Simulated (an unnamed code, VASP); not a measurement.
# GaAs in two plane-wave programs, part 2 of 2

Wanted: the spread between two codes on one cell, functional and k mesh. Of the first pair: The cell is taken from a series of runs on this material, whose earlier steps may have relaxed, scaled, displaced or heated it; both programs get it as it stands.

VASP 6.6.1 and the unnamed code.

So far: The starting structure; VASP: relaxation of cell and atoms, LDA; the unnamed code: relaxation of cell and atoms, LDA; Differences.

## 5. VASP: relaxation of cell and atoms, r2SCAN

Level of this step: r2SCAN; plane waves and PAW (Ga_d, As) (VASP).

The relaxed volume is the usual yardstick between codes: in a stiff, nearly cubic crystal its relative difference is about their pressure difference at one cell divided by the bulk modulus.

The input, INCAR:

```
SYSTEM = GaAs
PREC = Accurate
ENCUT = 550
EDIFF = 1E-07
NELM = 120
ISMEAR = 0
SIGMA = 0.01
LREAL = .FALSE.
ALGO = Normal
METAGGA = R2SCAN
LASPH = .TRUE.
NBANDS = 24
LORBIT = 11
LWAVE = .FALSE.
LCHARG = .FALSE.
ISIF = 3
IBRION = 2
NSW = 80
EDIFFG = -0.005
GGA_COMPAT = .FALSE.
NELMIN = 4
EFERMI = MIDGAP
LMIXTAU = .TRUE.
KPAR = 2
```

The input, POSCAR:

```
GaAs
1.0
    3.9953532139      0.0000000069      0.0000000000
   -1.9976760949      3.4600766503      0.0000000000
    0.0000000000      0.0000000000      6.5923971085
Ga As
2 2
Direct
    0.3333332489      0.6666666667      0.0000907590
    0.6666664978      0.3333333333      0.5000907590
    0.3333332489      0.6666666667      0.3739092447
    0.6666664978      0.3333333333      0.8739092447
```

The input, KPOINTS:

```
Automatic mesh
0
Gamma
9 9 6
0 0 0
```

PAW data sets: Ga_d and As (PBE family, release 64).

Run with:

```sh
$ mpirun -np 2 vasp_std
```

Numbers of over 12 decimals in the logs are rounded to 6 here.

The program printed:

```text
[banner, memory and clock lines left out]
running    2 mpi-ranks, on    1 nodes
[...]
|                                                                             |
|               ----> ADVICE to this user running VASP <----                  |
|                                                                             |
|     You enforced a specific xc type in the INCAR file but a different       |
|     [... a line on the potential file left out ...]
|     I HOPE YOU KNOW WHAT YOU ARE DOING!                                     |
|                                                                             |

 LDA part: xc-table for (None), standard interpolation
 POSCAR, INCAR and KPOINTS ok, starting setup
[...]
entering main loop
       N       E                     dE             d eps       ncg     rms          rms(c)
DAV:   1     0.214065541037E+03    0.21407E+03   -0.18532E+04  2320   0.226E+03
DAV:   2    -0.297134924725E+02   -0.24378E+03   -0.23679E+03  2520   0.490E+02
[...]
DAV:  24    -0.540647666944E+02    0.47574E-07   -0.54924E-08  1312   0.159E-03
   1 F= -.54064767E+02 E0= -.54064767E+02  d E =-.540648E+02
[...]
N       E                     dE             d eps       ncg     rms          rms(c)
DAV:   1    -0.540648674210E+02   -0.10068E-03   -0.14395E-03  3048   0.594E-01    0.587E-02
DAV:   2    -0.540648001067E+02    0.67314E-04   -0.18470E-04  3016   0.233E-01    0.286E-02
DAV:   3    -0.540647781423E+02    0.21964E-04   -0.37452E-05  3248   0.955E-02    0.552E-03
DAV:   4    -0.540647789608E+02   -0.81844E-06   -0.11443E-05  2344   0.373E-02    0.127E-03
DAV:   5    -0.540647797572E+02   -0.79646E-06   -0.17993E-06  2368   0.111E-02    0.794E-04
DAV:   6    -0.540647787903E+02    0.96690E-06   -0.30330E-07  2152   0.558E-03    0.345E-04
DAV:   7    -0.540647785925E+02    0.19784E-06   -0.13217E-07  1600   0.328E-03    0.177E-04
DAV:   8    -0.540647786128E+02   -0.20320E-07   -0.27291E-08  1272   0.144E-03
   2 F= -.54064779E+02 E0= -.54064779E+02  d E =-.119184E-04
 trial-energy change:   -0.000012  1 .order   -0.000003   -0.000011    0.000004
 step:   0.9328(harm=  0.7212)  dis= 0.00001  next Energy=   -54.064779 (dE=-0.121E-04)
 reached required accuracy - stopping structural energy minimisation
```

Hardware: 2 MPI ranks of AMD EPYC 7571, shared host.

OUTCAR, selected parts (step 5):

```text
  Total        0.0062712      0.0062712      0.0083688      0.0000000     -0.0000000      0.0000000
  in kB        0.1103143      0.1103143      0.1472110      0.0000000     -0.0000000      0.0000000
  external PRESSURE =       0.1226132 kB  Pullay stress =       0.0000000 kB

 POSITION                                       TOTAL-FORCE (eV/Angst)
 -----------------------------------------------------------------------------------
      0.00000      2.30640      0.00059        -0.000000      0.000000     -0.001041
      1.99740      1.15320      3.29577         0.000000      0.000000     -0.001041
      0.00000      2.30640      2.46421        -0.000000      0.000000      0.001041
      1.99740      1.15320      5.75940         0.000000     -0.000000      0.001041
 -----------------------------------------------------------------------------------
    total drift:                                0.000472     -0.000006     -0.003080

  FREE ENERGIE OF THE ION-ELECTRON SYSTEM (eV)
  ---------------------------------------------------
  free  energy   TOTEN  =       -54.0647786128 eV

  energy  without entropy=      -54.0647786128  energy(sigma->0) =      -54.06477861

[... 2 parts as in an earlier step ...]

[... 2 further parts left out ...]
[key lines of the parts left out:]
E-fermi :   4.1735
```

The PAW data sets were made with PBE, which is usual practice but a small mismatch for other functionals.

## 6. The unnamed code: relaxation of cell and atoms, r2SCAN

Its own start cell and the same functional and mesh now go to the unnamed code, which takes its cutoff from its data sets.

The two relaxations start from unlike cells of this crystal, so only their ends are compared.

The input, input.yaml:

```yaml
crystal:
  lattice:
    - [3.9478847634, 0.0, 0.0]
    - [-1.9739423817, 3.4189684963, 0.0]
    - [0.0, 0.0, 6.5110238607]
  atoms:
    - { symbol: Ga, position: [0.3333333333, 0.6666666667, 1.0000619262] }
    - { symbol: Ga, position: [0.6666666667, 0.3333333333, 0.5000619262] }
    - { symbol: As, position: [0.3333333333, 0.6666666667, 0.3739380738] }
    - { symbol: As, position: [0.6666666667, 0.3333333333, 0.8739380738] }
kpoints:
  mp_grid: { grid: [9, 9, 6] }
hamiltonian:
  xc: r2scan
  pseudopotentials: { kind: paw, paw: { folder: soft_1 } }
scf:
  occupations: { method: fixed }
output:
  forces: true
  stress: true
  eigenvalues: true
  write_density: true
  write_potential: true
  elf: true
  volumetric_format: npy
relax:
  adjacent_minimum: "off"
  f_tol: 0.001
  max_steps: 60
  cell: { stress_tol: 0.01 }
```

Run with:

```sh
$ dft run input.yaml --threads 8 --pin off --max-ram 16384MiB --backend cpu --events-out ev --progress --plain --runs-dir out
```

The program printed:

```text
[...]
Crystal: 4 atoms, lattice volume = 87.884 Å³
Basis set: ecut = 500 eV, 2237 PW (Γ), exchange–correlation on 120×120×192 points (64 copies of the dense FFT grid, shifted against one another)
Bands: 34, of which v1, the nominal top of the filled ones, is band 28 counted from 1 (27 counted from 0)
Symmetry: 12 space group operations
[...]
--- Relaxed structure (5 steps of the walk, 5 accepted, 1 SCFs on fresh bases) ---
[...]
cell:  # Å, volume = 90.9268 Å³
    - [3.992801, 0.0, 0]
    - [-1.996400, 3.457867, 0]
    - [0, 0, 6.585762]
  atoms:
    - { symbol: Ga, position: [0.333333, 0.666667, 1.000068] }
    - { symbol: Ga, position: [0.666667, 0.333333, 0.500068] }
    - { symbol: As, position: [0.333333, 0.666667, 0.373932] }
    - { symbol: As, position: [0.666667, 0.333333, 0.873932] }
[key lines of the parts left out:]
SCF converged after 8 iterations
Free energy (F): -17311.498986 eV
Fermi energy:    7.693075 eV
P = ⅓ Tr σ = 0.0068 GPa (0.068 kbar)
```

It took 23 s on 8 threads of Arm Neoverse V2, shared host; peak memory 0.75 GiB.

## 7. Side by side

What differs besides the data sets and the points named for the pairs above, as far as they apply: VASP keeps PBE cores, the unnamed code makes them for the functional; the data sets hold 56 valence electrons in the unnamed code (on its PAW soft_1 files) and 36 in VASP; the cutoff is 500 eV in the unnamed code and 550 eV in VASP. Total energies have different zeros and are not compared.

Both answers:

| quantity | unnamed code | VASP | difference |
| --- | --- | --- | --- |
| volume (Å³) | 90.93 | 91.08 | -0.17 % |
| edge a after relaxation, in the typed setting (Å) | 3.993 | 3.995 | -0.05 % |
| edge c after relaxation, in the typed setting (Å) | 6.586 | 6.590 | -0.07 % |

## 8. Outcome

| Quantity | Value |
| --- | --- |
| difference in volume (relaxation of cell and atoms, LDA) | -0.43 % |
| difference in volume (relaxation of cell and atoms, r2SCAN) | -0.17 % |

In words: The difference in volume is -0.43 % (relaxation of cell and atoms, LDA), within the 1.2 % picked in this series as the mark of a large difference, as far as the stopping tolerances let one tell. The data sets hold unlike numbers of valence electrons (56 in the unnamed code and 36 in VASP), so part of the differences may come from the potentials. Such differences can come from data sets, numerical settings and the points named under the comparisons, not from the functional's error against experiment.

[Lines on the potential files, build, host, timing and source positions are cut from VASP's logs without a mark.]

[Logs are printed without paths, hosts, clocks, repeated set-up lines and the standing remarks that a program may print on its own settings, such as how far it seeks lower states.]

[Hosts, paths, dates, database ids (printed as entryN), source tags and the programs' standing remarks are cut or masked in the printed files.]

[VASP runs that did not converge can be left out without a line of their own.]
